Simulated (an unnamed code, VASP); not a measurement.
## Al38In20P20O57 (amorphous Al2O3 against InP(110), 10.6 A): VASP beside the unnamed code

Aim: how closely do two programs agree when they are given the same cell, functional and k mesh? Of the first pair: The structure shown is the start of the unnamed-code relaxation below; VASP solves that cell, so the two are compared at the walk's first step.

Calculated with the unnamed code; plane waves, with VASP 6.6.1 beside it; PBE.

### 1. Set-up

The cell holds 135 atoms: 20 In, 20 P, 38 Al and 57 O. Its edges and angles: a = 11.880 Å, b = 8.400 Å, c = 21.585 Å, α = 90.0°, β = 90.0°, γ = 90.0°. It derives from InP (5 planes of zincblende InP(110)). A slab of 5 planes of zincblende InP(110) (starting lattice constant a = 5.94 A), 11.88 x 8.40 A in plane. 95 atoms (38 Al, 57 O) packed at random between the slab and its periodic image at 3.05 g/cm^3 (a layer of 10.6 A) and pushed apart as soft spheres. Langevin MD at fixed cell with the MACE-MP-0b2 small potential (Batatia et al., arXiv:2401.00096), steps of 1.5 fs: 0.63 ps at 3000 K with the crystal held, 3000 to 550 K in 1.8 ps with the crystal held, 550 to 300 K in 0.9 ps with its inner planes held; soft walls kept the melt out of the crystal while it was held. Then all atoms and the cell's height relaxed. The structure's axis is c.

### 2. The unnamed code: relaxation, PBE

The unnamed code runs on its default PAW (the set named soft_2) files.

The two programs are compared at the cell with which this relaxation starts, whose forces are those of its first step.

Input file input.yaml:

```yaml
crystal:
  lattice:
    - [11.88, 0.0, 0.0]
    - [0.0, 8.40043, 0.0]
    - [0.0, 0.0, 21.58479]
  atoms:
    - { symbol: In, position: [0.99983, 0.02809, 0.33347] }
    - { symbol: P, position: [0.12419, 0.0165, 0.03768] }
    - { symbol: In, position: [0.22056, 0.73482, 0.0483] }
    - { symbol: P, position: [0.36805, 0.75329, 0.13757] }
    - { symbol: In, position: [0.2643, 0.25976, 0.04891] }
    - { symbol: P, position: [0.38058, 0.26032, 0.14554] }
    - { symbol: In, position: [0.99856, 0.00956, 0.14039] }
    - { symbol: P, position: [0.12507, 0.01791, 0.23649] }
    - { symbol: In, position: [0.00045, 0.50785, 0.13943] }
    - { symbol: P, position: [0.11895, 0.51827, 0.24169] }
    - { symbol: In, position: [0.2462, 0.27108, 0.2396] }
    - { symbol: P, position: [0.37558, 0.27357, 0.33527] }
    - { symbol: In, position: [0.24715, 0.76448, 0.23697] }
    - { symbol: P, position: [0.36637, 0.77368, 0.33621] }
    - { symbol: In, position: [0.00787, 0.53006, 0.34772] }
    - { symbol: P, position: [0.11254, 0.47596, 0.03996] }
    - { symbol: P, position: [0.10619, 0.07208, 0.43346] }
    - { symbol: In, position: [0.23031, 0.80707, 0.42876] }
    - { symbol: In, position: [0.24854, 0.3019, 0.42759] }
    - { symbol: P, position: [0.12835, 0.54687, 0.4506] }
    - { symbol: In, position: [0.49931, 0.0168, 0.33803] }
    - { symbol: P, position: [0.60922, 0.00186, 0.04335] }
    - { symbol: In, position: [0.73937, 0.75682, 0.04476] }
    - { symbol: P, position: [0.8719, 0.75914, 0.13684] }
    - { symbol: In, position: [0.73713, 0.24939, 0.05719] }
    - { symbol: P, position: [0.87244, 0.25896, 0.1451] }
    - { symbol: In, position: [0.49382, 0.00152, 0.14182] }
    - { symbol: P, position: [0.62173, 0.0151, 0.23831] }
    - { symbol: In, position: [0.50089, 0.51203, 0.1376] }
    - { symbol: P, position: [0.61947, 0.52003, 0.23799] }
[... 99 atom lines left out ...]
    - { symbol: O, position: [0.09042, 0.04497, 0.66926] }
    - { symbol: O, position: [0.20881, 0.06793, 0.89658] }
    - { symbol: O, position: [0.36124, 0.24223, 0.50699] }
    - { symbol: O, position: [0.3987, 0.98248, 0.91668] }
    - { symbol: O, position: [0.24114, 0.55719, 0.74555] }
    - { symbol: O, position: [0.49327, 0.53446, 0.89309] }
kpoints:
  mp_grid: { grid: [1, 1, 1] }
hamiltonian:
  xc: pbe
scf:
  occupations: { method: fermi_dirac, width: 0.025 }
output:
  forces: true
relax:
  f_tol: 0.08
  max_steps: 90
  cell: { fix: [a, b, alpha, beta, gamma] }
```

Command:

```
> dft run input.yaml --threads 4 --pin off --max-ram 15872MiB --backend cpu --events-out ev --progress --plain --runs-dir out
```

Numbers of over 12 decimals in the logs are rounded to 6 here.

Output:

```text
Engine: dft, aarch64-unknown-linux-gnu
Pseudopotentials: kind: paw
Pseudopotential: In, paw, valence charge 13, recommended cutoff 420 eV (normal), In.paw
Pseudopotential: P, paw, valence charge 5, recommended cutoff 420 eV (normal), P.paw
Pseudopotential: Al, paw, valence charge 3, recommended cutoff 420 eV (normal), Al.paw
Pseudopotential: O, paw, valence charge 6, recommended cutoff 420 eV (normal), O.paw
Functional definition: PBE
  parameter kappa = 0.804
  parameter beta = 0.066725
  exchange = pbe_x(kappa = kappa, mu = beta*pi^2/3)
  correlation = pbe_c(beta = beta)
Crystal: 135 atoms, lattice volume = 2154.100 Å³
Basis set: ecut = 420 eV, 42131 PW (Γ), exchange–correlation on 160×120×300 points (8 copies of the dense FFT grid, shifted against one another)
Bands: 543, of which v1, the nominal top of the filled ones, is band 408 counted from 1 (407 counted from 0)
Symmetry: 1 space group operations
Space group: P1 (ITA 1), of the structure as read, at distance tolerance 1.3e-4 Å
k-points: 1
Non-local potential: In, projectors of the file, l = 0: 2, l = 1: 2, l = 2: 2, l = 3: 2
Non-local potential: P, projectors of the file, l = 0: 2, l = 1: 2, l = 2: 2
Non-local potential: Al, projectors of the file, l = 0: 2, l = 1: 2, l = 2: 1
Non-local potential: O, projectors of the file, l = 0: 2, l = 1: 2, l = 2: 1
PAW form: soft (Blöchl's): semilocal exchange-correlation on the pseudo side does not see the compensation charge
PAW one-centre angular grid: In, 590 points (default); XC on 64 Gauss nodes
PAW one-centre angular grid: P, 110 points (default); XC on 64 Gauss nodes
PAW one-centre angular grid: Al, 110 points (default); XC on 64 Gauss nodes
PAW one-centre angular grid: O, 110 points (default); XC on 64 Gauss nodes
Initial density: superposition of atomic densities (neutral atoms: chi_scale 0, normalization atom), corrected by the library's trained network
Initial wavefunctions: pseudopotential atomic-orbital guess
Functional: x = pbe(κ = 0.804, μ = 0.219515), c = pbe(β = 0.066725)
SCF iter   1: F=—  HF=-179958.587415 eV  |F-HF|=—  |Δ(HF+E_count)|=         —  Δρ=4.18e-3  dr2=9.71e-1  ethr=1.77e-3  ⟨swp⟩=8.0  Hψ=2642  notcnv=0  defer=63
preconditioner: auto → Resta (q_TF=auto, 2.321 Å⁻¹)  ε∞=3.7  [insulator: Δε(μ)=0.667 eV  Ē_g=14.006 eV  σ=0.025 eV  W_gap=1.00  n_scr=456 (ndim 8)  ℏωp=22.9 eV  f_vac=0.036  D(μ)=0.00/eV (n_scr^D=0)  ε∞_Penn≈3.7]
SCF iter   2: F=—  HF=-179958.402801 eV  |F-HF|=—  |Δ(HF+E_count)|=   1.85e-1  Δρ=2.29e-3  dr2=1.63e-1  ethr=1.19e-4  ⟨swp⟩=2.0  Hψ=784  notcnv=0  defer=127
SCF iter   3: F=—  HF=-179958.385612 eV  |F-HF|=—  |Δ(HF+E_count)|=   1.72e-2  Δρ=9.33e-4  dr2=3.35e-2  ethr=1.99e-5  ⟨swp⟩=3.0  Hψ=782  notcnv=0  defer=127
SCF iter   4: F=—  HF=-179958.384509 eV  |F-HF|=—  |Δ(HF+E_count)|=   1.10e-3  Δρ=3.78e-4  dr2=6.72e-3  ethr=4.10e-6  ⟨swp⟩=4.0  Hψ=813  notcnv=0  defer=127
SCF iter   5: F=—  HF=-179958.384918 eV  |F-HF|=—  |Δ(HF+E_count)|=   4.10e-4  Δρ=1.49e-4  dr2=1.26e-3  ethr=8.24e-7  ⟨swp⟩=2.0  Hψ=769  notcnv=0  defer=127
SCF iter   6: F=—  HF=-179958.385130 eV  |F-HF|=—  |Δ(HF+E_count)|=   2.11e-4  Δρ=6.46e-5  dr2=1.60e-4  ethr=1.54e-7  ⟨swp⟩=2.0  Hψ=572  notcnv=0  defer=127
SCF iter   7: F=—  HF=-179958.385168 eV  |F-HF|=—  |Δ(HF+E_count)|=   3.84e-5  Δρ=3.21e-5  dr2=3.74e-5  ethr=1.96e-8  ⟨swp⟩=3.0  Hψ=808  notcnv=0  defer=127
SCF iter   8: F=—  HF=-179958.384789 eV  |F-HF|=—  |Δ(HF+E_count)|=   3.79e-4  Δρ=1.35e-5  dr2=4.91e-6  ethr=4.58e-9  ⟨swp⟩=3.0  Hψ=954  notcnv=0  defer=127
SCF iter   9: F=—  HF=-179958.384792 eV  |F-HF|=—  |Δ(HF+E_count)|=   3.59e-6  Δρ=6.06e-6  dr2=8.91e-7  ethr=6.01e-10  ⟨swp⟩=3.0  Hψ=795  notcnv=0  defer=127
SCF iter  10: F=—  HF=-179958.384793 eV  |F-HF|=—  |Δ(HF+E_count)|=   5.99e-7  Δρ=2.71e-6  dr2=1.78e-7  ethr=1.09e-10  ⟨swp⟩=3.0  Hψ=820  notcnv=0  defer=127
SCF iter  11: F=-179958.384793 eV  HF=-179958.384793 eV  |F-HF|=1.51e-9  |Δ(HF+E_count)|=   1.03e-7  Δρ=1.12e-6  dr2=3.11e-8  ethr=1.23e-11  ⟨swp⟩=4.0  Hψ=1714  notcnv=0
SCF 1 converged in 11 iterations: F = -179958.384793 eV  dr2 = 3.11e-8
  greatest PAW one-centre occupation: 0.983 electrons in one spin orbital (limit 2), on the In atom at site 37 (counted from 0), in its partial waves of l = 2
relax step   1: F+E_penalty+E_count = -179958.38479297 eV  Δ(F+E_penalty+E_count) = +0.000e0 eV  max|allowed force component| = 1.084e0 eV/Å  Δτ_max = 0.0000 Å  P = +0.729 GPa  Ω = 2154.100 Å³  fix = [a, b, alpha, beta, gamma]  reactions: a +1.315, b -0.284 GPa; alpha +1.067, beta +0.232, gamma +0.457 GPa/rad  (11 SCF iters, dr2 threshold 1.00e-7 eV, accepted)
Crystal: 135 atoms, lattice volume = 2167.100 Å³
Basis set: ecut = 420 eV, 42335 PW (Γ), exchange–correlation on 160×120×300 points (8 copies of the dense FFT grid, shifted against one another)
Initial density: handed on by an earlier stage of this run
[...]
- { symbol: In, position: [0.497022, 0.515696, 0.136589] }
    - { symbol: P, position: [0.616025, 0.521371, 0.235891] }
    - { symbol: In, position: [0.739587, 0.267013, 0.238132] }
    - { symbol: P, position: [0.876711, 0.283363, 0.330004] }
    - { symbol: In, position: [0.751105, 0.762854, 0.237700] }
    - { symbol: P, position: [0.883059, 0.777238, 0.332745] }
    - { symbol: In, position: [0.493574, 0.526746, 0.335937] }
    - { symbol: P, position: [0.620085, 0.492001, 0.035321] }
    - { symbol: P, position: [0.618413, 0.012541, 0.444323] }
    - { symbol: In, position: [0.750513, 0.777732, 0.423749] }
    - { symbol: In, position: [0.736396, 0.252625, 0.414899] }
    - { symbol: P, position: [0.633836, 0.517916, 0.427540] }
    - { symbol: Al, position: [0.142973, 0.680907, 0.785079] }
    - { symbol: Al, position: [0.556881, 0.682364, 0.847211] }
    - { symbol: Al, position: [0.353658, 0.139076, 0.659001] }
    - { symbol: Al, position: [0.790794, 0.198443, 0.573355] }
    - { symbol: Al, position: [0.526094, 0.634617, 0.727147] }
    - { symbol: Al, position: [0.999865, 0.207725, 0.515906] }
    - { symbol: Al, position: [0.276376, 0.611813, 0.667160] }
    - { symbol: Al, position: [0.314353, 0.376175, 0.767781] }
    - { symbol: Al, position: [0.152663, 0.927457, 0.609187] }
    - { symbol: Al, position: [0.528944, 0.223688, 0.748050] }
    - { symbol: Al, position: [0.389758, 0.949882, 0.773795] }
    - { symbol: Al, position: [0.338919, 0.178829, 0.886078] }
    - { symbol: Al, position: [0.260568, 0.861811, 0.910145] }
    - { symbol: Al, position: [0.620842, 0.481324, 0.534859] }
    - { symbol: Al, position: [0.112440, 0.613179, 0.572322] }
    - { symbol: Al, position: [0.709273, 0.224368, 0.865292] }
    - { symbol: Al, position: [0.789429, 0.537893, 0.797781] }
    - { symbol: Al, position: [0.896875, 0.398625, 0.924618] }
    - { symbol: Al, position: [0.578317, 0.145790, 0.608381] }
    - { symbol: Al, position: [0.923378, 0.862414, 0.555647] }
    - { symbol: Al, position: [0.119423, 0.258011, 0.654240] }
    - { symbol: Al, position: [0.731984, 0.872429, 0.651813] }
    - { symbol: Al, position: [0.122358, 0.993698, 0.743944] }
    - { symbol: Al, position: [0.376117, 0.034918, 0.534249] }
[...]
- { symbol: Al, position: [0.499895, 0.753699, 0.606649] }
    - { symbol: Al, position: [0.759758, 0.190138, 0.721755] }
    - { symbol: Al, position: [0.900901, 0.810084, 0.717249] }
    - { symbol: Al, position: [0.772056, 0.853401, 0.888724] }
    - { symbol: Al, position: [0.068604, 0.099886, 0.872833] }
    - { symbol: Al, position: [0.529961, 0.379297, 0.949245] }
    - { symbol: Al, position: [0.993914, 0.706997, 0.875910] }
    - { symbol: Al, position: [0.338663, 0.504558, 0.909346] }
    - { symbol: O, position: [0.412861, 0.686711, 0.669683] }
    - { symbol: O, position: [0.876685, 0.823322, 0.633225] }
    - { symbol: O, position: [0.876389, 0.726310, 0.499319] }
    - { symbol: O, position: [0.987204, 0.929240, 0.891118] }
    - { symbol: O, position: [0.255364, 0.254379, 0.702320] }
    - { symbol: O, position: [0.729847, 0.575823, 0.572563] }
    - { symbol: O, position: [0.255712, 0.486181, 0.600428] }
    - { symbol: O, position: [0.586961, 0.198880, 0.916367] }
    - { symbol: O, position: [0.403576, 0.149099, 0.810145] }
    - { symbol: O, position: [0.486816, 0.563053, 0.561263] }
    - { symbol: O, position: [0.850960, 0.333836, 0.767204] }
    - { symbol: O, position: [0.898800, 0.063852, 0.542586] }
    - { symbol: O, position: [0.038373, 0.376898, 0.704823] }
    - { symbol: O, position: [0.380591, 0.319650, 0.949934] }
    - { symbol: O, position: [0.081607, 0.149193, 0.791862] }
    - { symbol: O, position: [0.449440, 0.049024, 0.709371] }
    - { symbol: O, position: [0.793504, 0.059428, 0.879709] }
    - { symbol: O, position: [0.027947, 0.075535, 0.992682] }
    - { symbol: O, position: [0.443224, 0.264344, 0.617026] }
    - { symbol: O, position: [0.033067, 0.547286, 0.812271] }
    - { symbol: O, position: [0.844674, 0.243274, 0.974072] }
    - { symbol: O, position: [0.248748, 0.895223, 0.761345] }
    - { symbol: O, position: [0.653539, 0.196862, 0.791707] }
    - { symbol: O, position: [0.872836, 0.340765, 0.514429] }
[...]
- { symbol: O, position: [0.792627, 0.968244, 0.722411] }
    - { symbol: O, position: [0.169029, 0.733813, 0.641146] }
    - { symbol: O, position: [0.091450, 0.048050, 0.668066] }
    - { symbol: O, position: [0.209023, 0.067634, 0.897598] }
    - { symbol: O, position: [0.362670, 0.243722, 0.508030] }
    - { symbol: O, position: [0.400224, 0.975079, 0.912934] }
    - { symbol: O, position: [0.242386, 0.558295, 0.744346] }
    - { symbol: O, position: [0.490667, 0.535121, 0.893293] }
```

Elapsed: 3.3 min, on 4 threads of Arm Neoverse V2, shared host; peak memory 3.2 GiB.

### 3. VASP: single point, PBE, start cell, pair 1

The same cell, functional, mesh and smearing now go to VASP, with its own data sets.

Lines of VASP's logs that name or quote its potential files are left out.

Input file INCAR:

```
SYSTEM = Al38In20P20O57
PREC = Accurate
ENCUT = 520
EDIFF = 1E-06
NELM = 120
ISMEAR = -1
SIGMA = 0.025
LREAL = Auto
ALGO = Normal
GGA = PE
NBANDS = 502
LORBIT = 11
LWAVE = .FALSE.
LCHARG = .FALSE.
ISIF = 2
LASPH = .TRUE.
GGA_COMPAT = .FALSE.
EFERMI = MIDGAP
```

Input file POSCAR:

```
Al38In20P20O57
1.0
   11.8800000000      0.0000000000      0.0000000000
    0.0000000000      8.4004300000      0.0000000000
    0.0000000000      0.0000000000     21.5847900000
In P Al O
20 20 38 57
Direct
    0.9998316498      0.0280938000      0.3334709302
    0.2205639731      0.7348195271      0.0482978987
    0.2643013468      0.2597605123      0.0489094404
    0.9985606061      0.0095590345      0.1403905250
    0.0004461279      0.5078549550      0.1394315164
    0.2462037037      0.2710813613      0.2395992734
    0.2471464646      0.7644846752      0.2369677907
    0.0078703704      0.5300561995      0.3477217059
    0.2303114478      0.8070658288      0.4287602520
    0.2485437710      0.3019012122      0.4275881303
    0.4993097643      0.0167967592      0.3380296959
    0.7393686869      0.7568184010      0.0447583692
    0.7371296296      0.2493919954      0.0571884183
    0.4938215488      0.0015237315      0.1418220886
    0.5008922559      0.5120333126      0.1376015240
    0.7427525253      0.2695457256      0.2394602866
    0.7470791246      0.7660441192      0.2361199715
    0.4955471380      0.5269730240      0.3368807387
    0.7523400673      0.7741508470      0.4247898636
    0.7386784512      0.2579629852      0.4177386020
    0.1241919192      0.0164991554      0.0376793103
    0.3680471380      0.7532947718      0.1375690938
    0.3805808081      0.2603200074      0.1455376680
    0.1250673401      0.0179157496      0.2364906029
    0.1189478114      0.5182710885      0.2416887077
    0.3755808081      0.2735693292      0.3352684923
    0.3663720539      0.7736746809      0.3362089694
    0.1125420875      0.4759637304      0.0399586931
    0.1061868687      0.0720796435      0.4334580045
    0.1283501684      0.5468648629      0.4505997047
[... 99 atom lines left out ...]
    0.0904208754      0.0449738882      0.6692583064
    0.2088131313      0.0679250943      0.8965804161
    0.3612373737      0.2422256956      0.5069912656
    0.3987037037      0.9824854204      0.9166779014
    0.2411363636      0.5571857631      0.7455481383
    0.4932659933      0.5344607359      0.8930918485
```

Input file KPOINTS:

```
Automatic mesh
0
Gamma
1 1 1
0 0 0
```

The projector-augmented-wave data sets are In_d, P, Al and O (PBE family, release 64).

Command:

```
> export OMP_NUM_THREADS=3
> mpirun -np 1 vasp_gam
```

Output:

```text
[banner, memory and clock lines left out]
running    1 mpi-ranks, on    1 nodes
[...]
Offloading initialized ...    1 GPUs detected
[...]
LDA part: xc-table for (Slater+PW92), standard interpolation
 POSCAR, INCAR and KPOINTS ok, starting setup
[...]
entering main loop
       N       E                     dE             d eps       ncg     rms          rms(c)
DAV:   1     0.131039470777E+05    0.13104E+05   -0.37041E+05  1004   0.190E+03
DAV:   2     0.200551031852E+04   -0.11098E+05   -0.10639E+05  1076   0.533E+02
DAV:   3    -0.609246036504E+03   -0.26148E+04   -0.24428E+04  1068   0.254E+02
DAV:   4    -0.947600409167E+03   -0.33835E+03   -0.33191E+03  1424   0.912E+01
[...]
DAV:  19    -0.845762716989E+03    0.44278E-05   -0.25722E-05  1264   0.122E-02    0.971E-03
DAV:  20    -0.845762717257E+03   -0.26755E-06   -0.16028E-05  1080   0.716E-03    0.301E-03
DAV:  21    -0.845762717626E+03   -0.36906E-06   -0.37655E-06   896   0.398E-03
   1 F= -.84576272E+03 E0= -.84576272E+03  d E =-.126436E-05
```

Hardware: 1 × NVIDIA H100 80GB HBM3 (shared with other runs) with 1 MPI rank × 3 threads of AMD EPYC 7R13 (Zen 3), shared host.

OUTCAR, selected parts (step 3):

```text
  Total       16.8364998     -4.6446311     14.6341256     -6.0453115    -14.4378581     -3.0264584
  in kB       12.5226605     -3.4545861     10.8845775     -4.4963849    -10.7385976     -2.2510208
  external PRESSURE =       6.6508839 kB  Pullay stress =       0.0000000 kB

 POSITION                                       TOTAL-FORCE (eV/Angst)
 -----------------------------------------------------------------------------------
     11.87800      0.23600      7.19790        -0.025963      0.157805     -0.167032
      2.62030      6.17280      1.04250         0.112118     -0.606313     -0.119276
[...]
10.68590      6.77460     15.51840        -0.053082     -0.037570      0.006169
      9.14230      7.17180     19.15690         0.575040      0.026445      0.166984
      0.80740      0.80430     18.87550        -0.451177      0.195819     -0.081335
      6.29070      3.21440     20.50640         0.368956     -0.132876      0.475568
     11.82190      5.93470     18.95710        -0.411414     -0.082838      0.100005
      4.07390      4.27770     19.61260        -0.673902     -0.098173      0.145796
      4.88140      5.74770     14.45770         0.041298     -0.054287      0.151296
     10.41150      6.88360     13.67850         0.191316      0.029887      0.065629
     10.42700      6.06830     10.79300         0.048410     -0.079035     -0.170968
     11.66260      7.79420     19.20420         0.217137     -0.023887     -0.258621
      3.02120      2.15190     15.16090         0.066329      0.011722     -0.039506
[...]
-----------------------------------------------------------------------------------
    total drift:                                0.006688      0.024883      0.008722

  FREE ENERGIE OF THE ION-ELECTRON SYSTEM (eV)
  ---------------------------------------------------
  free  energy   TOTEN  =      -845.7627176257 eV

  energy  without entropy=     -845.7627163613  energy(sigma->0) =     -845.76271699

[... 3 further parts left out ...]
[key lines of the parts left out:]
E-fermi :   6.0954
```

The run ends at a pressure of 0.67 GPa, with forces up to 1.1 eV/Å.

### 4. Differences

Known differences besides the potentials themselves: the cutoff is 420 eV in the unnamed code and 520 eV in VASP (PREC = Accurate, projectors in real space). Total energies have different zeros and are not compared.

Forces on 9 of the 135 atoms, those with the largest forces and the largest differences (eV/Å; atoms numbered as in POSCAR):

```csv
atom,"unnamed code x, y, z","VASP x, y, z"
In2,"0.116, -0.603, -0.119","0.112, -0.606, -0.119"
In3,"-0.658, 0.105, 0.245","-0.680, 0.105, 0.235"
In9,"0.271, 0.215, -0.007","0.231, 0.187, -0.049"
P21,"0.366, -0.145, 0.620","0.332, -0.128, 0.581"
P30,"0.084, -0.031, 1.084","0.089, -0.030, 1.087"
Al54,"0.334, -0.081, -0.385","0.302, -0.092, -0.418"
Al70,"0.413, -0.108, 0.444","0.436, -0.110, 0.455"
Al76,"0.348, -0.140, 0.462","0.369, -0.133, 0.476"
Al78,"-0.672, -0.094, 0.147","-0.674, -0.098, 0.146"
```

The forces differ by 11 meV/Å r.m.s., which is 5.9 % of the r.m.s. force of 0.185 eV/Å (both taken over all components).

### 5. The unnamed code: relaxation, PBE

This run makes the geometry at which the two programs are then compared. The cell compared in this pair holds 2170.71 Å³, against 2154.10 Å³ for the pair before.

The structure compared here is the end of the unnamed-code relaxation.

This is the run of step 2 again, met here at its other cell.

[end of part 1 of 2]

[Lines on the potential files, build, host, timing and source positions are cut from VASP's logs without a mark.]

[Logs are printed without paths, hosts, clocks, repeated set-up lines and the standing remarks that a program may print on its own settings, such as how far it seeks lower states.]

[Hosts, paths, dates, database ids (printed as entryN), source tags and the programs' standing remarks are cut or masked in the printed files.]

[VASP runs that did not converge can be left out without a line of their own.]
